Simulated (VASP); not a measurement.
A VASP 6.6.1 single-point calculation on CsPbBr3

INCAR

```
LASPH = .TRUE.
LCHARG = .FALSE.
GGA = PE
IBRION = -1
NELM = 55
EDIFF = 1E-7
LWAVE = .FALSE.
ISMEAR = -1
ALGO = Eigenval
SIGMA = 0.02
PREC = Accurate
ISIF = 2
NBANDS = 30
NSW = 0
LREAL = .FALSE.
ENCUT = 520
```

KPOINTS

```
KPOINTS created by Atomic Simulation Environment
0
Gamma
4 4 4
0 0 0
```

POSCAR

```
Cs Pb Br
 1.0000000000000000
     5.9429132837908396    0.0000000000000000   -0.0000000000000000
     0.0000000000000000    5.9429132837908396   -0.0000000000000000
    -0.0000000000000000   -0.0000000000000000    5.9429132837908396
 Cs  Pb  Br
   1   1   3
Cartesian
  0.0000000000000000 -0.0000000000000000 -0.0000000000000000
  2.9714566418954202  2.9714566418954202  2.9714566418954202
 -0.0000000000000000  2.9714566418954202  2.9714566418954202
  2.9714566418954202  0.0000000000000000  2.9714566418954202
  2.9714566418954202  2.9714566418954202 -0.0000000000000000
```

The recommended PBE PAW datasets give the neutral cell 44 valence electrons.

Command

```
mpirun -np 1 vasp_std
```

OSZICAR

```
N       E                     dE             d eps       ncg     rms          rms(c)
EIG:   1     0.256331957582E+04    0.25633E+04    0.00000E+00     0   0.000E+00
EIG:   2     0.256331957582E+04   -0.14188E-09    0.00000E+00     0   0.000E+00
EIG:   3     0.256331957582E+04    0.12187E-09    0.00000E+00     0   0.000E+00
EIG:   4     0.256331957582E+04    0.32742E-10    0.00000E+00     0   0.000E+00
EIG:   5     0.256331957582E+04   -0.51841E-10    0.00000E+00     0   0.000E+00    0.336E+02
EIG:   6     0.294096407238E+04    0.37764E+03    0.00000E+00     0   0.000E+00    0.203E+02
EIG:   7     0.331921359961E+04    0.37825E+03    0.00000E+00     0   0.000E+00    0.116E+01
EIG:   8     0.336077501542E+04    0.41561E+02    0.00000E+00     0   0.000E+00    0.203E+00
EIG:   9     0.336175909089E+04    0.98408E+00    0.00000E+00     0   0.000E+00    0.153E+00
EIG:  10     0.336231201769E+04    0.55293E+00    0.00000E+00     0   0.000E+00    0.217E-01
EIG:  11     0.336232039718E+04    0.83795E-02    0.00000E+00     0   0.000E+00    0.246E-02
EIG:  12     0.336232051102E+04    0.11384E-03    0.00000E+00     0   0.000E+00    0.160E-02
EIG:  13     0.336232052737E+04    0.16348E-04    0.00000E+00     0   0.000E+00    0.102E-03
EIG:  14     0.336232052745E+04    0.77300E-07    0.00000E+00     0   0.000E+00
   1 F= 0.33623205E+04 E0= 0.33623217E+04  d E =-.238696E-02
```

Standard output (part)

```
POSCAR found type information on POSCAR CsPbBr
 POSCAR found :  3 types and       5 ions
 LDA part: xc-table for (Slater+PW92), standard interpolation
 POSCAR, INCAR and KPOINTS ok, starting setup
 WAVECAR not read
 entering main loop
|     Your highest band is occupied at some k-points! Unless you are          |
|     performing a calculation for an insulator or semiconductor, without     |
|     unoccupied bands, you have included TOO FEW BANDS!! Please increase     |
|     the parameter NBANDS in file INCAR to ensure that the highest band      |
|     is unoccupied at all k-points. It is always recommended to include      |
|     a few unoccupied bands to accelerate the convergence of                 |
|     molecular-dynamics runs (even for insulators or semiconductors),        |
|     since the presence of unoccupied bands improves wavefunction            |
|     prediction and helps to suppress 'band-crossings'.                      |
```

From OUTCAR

```
k-points           NKPTS =     10   k-points in BZ     NKDIM =     10   number of bands    NBANDS=     30

   NELECT =      44.0000    total number of electrons

   dimension x,y,z NGX =    48 NGY =   48 NGZ =   48
   dimension x,y,z NGXF=    96 NGYF=   96 NGZF=   96

  energy-cutoff  :      520.00
  volume of cell :      209.89
      direct lattice vectors                 reciprocal lattice vectors
     5.942913284  0.000000000  0.000000000     0.168267641  0.000000000  0.000000000
     0.000000000  5.942913284  0.000000000     0.000000000  0.168267641  0.000000000
     0.000000000  0.000000000  5.942913284     0.000000000  0.000000000  0.168267641

 k-points in reciprocal lattice and weights: KPOINTS created by Atomic Simulation Env
   0.00000000  0.00000000  0.00000000       0.016
   0.25000000  0.00000000  0.00000000       0.094
   0.50000000  0.00000000  0.00000000       0.047
   0.25000000  0.25000000  0.00000000       0.188
   0.50000000  0.25000000  0.00000000       0.188
   0.50000000  0.50000000  0.00000000       0.047
   0.25000000  0.25000000  0.25000000       0.125
   0.50000000  0.25000000  0.25000000       0.188
   ...

 E-fermi :  24.0198

 k-point     1 :       0.0000    0.0000    0.0000
  band No.  band energies     occupation
      1      -4.9315      2.00000
      2      -2.2263      2.00000
      3       7.4774      2.00000
      4       8.6185      2.00000
      5      11.1509      2.00000
      6      14.4750      2.00000
      7      15.0701      2.00000
      8      23.7982      2.00000
      9      24.6851      2.00000
     10      28.2999      2.00000
     11      35.5033      2.00000
     12      36.9894      2.00000
     13      40.3403      2.00000
     14      46.6126      2.00000
     15      46.7979      2.00000
     16      50.7580      2.00000
     17      53.4149      2.00000
     18      56.8567      2.00000
     19      59.5857      2.00000
     20      64.1145      2.00000
     21      65.3973      2.00000
     22      67.8193      2.00000
     23      71.2984      2.00000
     24      73.0894      2.00000
     25      76.2050      2.00000
     26      80.2687      2.00000
     27      87.6303      2.00000
     28      95.6034      0.00000
     29      95.5572      2.00000
     30     104.9594      2.00000

 k-point     2 :       0.2500    0.0000    0.0000
  band No.  band energies     occupation
      1      -4.7679      0.00000
      2      -1.5889      2.00000
      3       5.6988      2.00000
      4      11.4076      2.00000
      5       9.2666      0.00000
      6      12.0578      2.00000
      7      23.1489      2.00000
      8      25.9222      0.00000
      9      27.5401      2.00000
     10      32.4057      2.00000
     11      35.6991      2.00000
     12      36.8852      2.00000
     13      38.6524      2.00000
     14      40.3721      2.00000
     15      42.3492      2.00000
     16      47.9068      2.00000
     17      49.1244      2.00000
     18      54.2795      2.00000
     19      59.2001      2.00000
     20      60.2127      2.00000
     21      64.0806      0.00000
     22      69.1052      2.00000
     23      66.9460      2.00000
     24      70.7413      2.00000
     25      73.0710      2.00000
     26      81.7687      0.00000
     27      89.0608      2.00000
     28      90.1125      2.00000
     29      94.5929      2.00000
     30     111.5646      0.00000

 ...

  Total      975.4328677    975.4328677    975.4328677     -0.0000000      0.0000000     -0.0000000
  in kB     7445.7729333   7445.7729333   7445.7729333     -0.0000000      0.0000000     -0.0000000
  external PRESSURE =    7445.7729333 kB  Pullay stress =       0.0000000 kB

 POSITION                                       TOTAL-FORCE (eV/Angst)
 -----------------------------------------------------------------------------------
      0.00000      0.00000      0.00000         0.000000      0.000000      0.000000
      2.97146      2.97146      2.97146         0.000000      0.000000      0.000000
      0.00000      2.97146      2.97146         0.000000      0.000000      0.000000
      2.97146      0.00000      2.97146         0.000000      0.000000      0.000000
      2.97146      2.97146      0.00000         0.000000      0.000000      0.000000
 -----------------------------------------------------------------------------------
    total drift:                                0.000000     -0.000000      0.000000

  FREE ENERGIE OF THE ION-ELECTRON SYSTEM (eV)
  ---------------------------------------------------
  free  energy   TOTEN  =      3362.3205274482 eV

  energy  without entropy=     3362.3229144032  energy(sigma->0) =     3362.32172093
```

It converged. Results: gap between bands v and c on the k mesh -3.19 eV (bands overlap: a metal); least direct gap on the k mesh -2.16 eV; pressure 744.6 GPa. Band v is the last that the valence electrons fill when counted band by band, and c is the next.

These settings aren't sound, so the numbers aren't properties of the crystal.

The fault: no self-consistency without orbitals.

On sound settings PBE gives a gap of 1.67 eV on its mesh and a pressure of 0.7 GPa for the intended cell. This run's energy (σ→0) differs from it by 675636 meV an atom.

The run took about 19 s on one core of a shared host (Intel Xeon Platinum 8488C) and held 0.33 GiB at most.
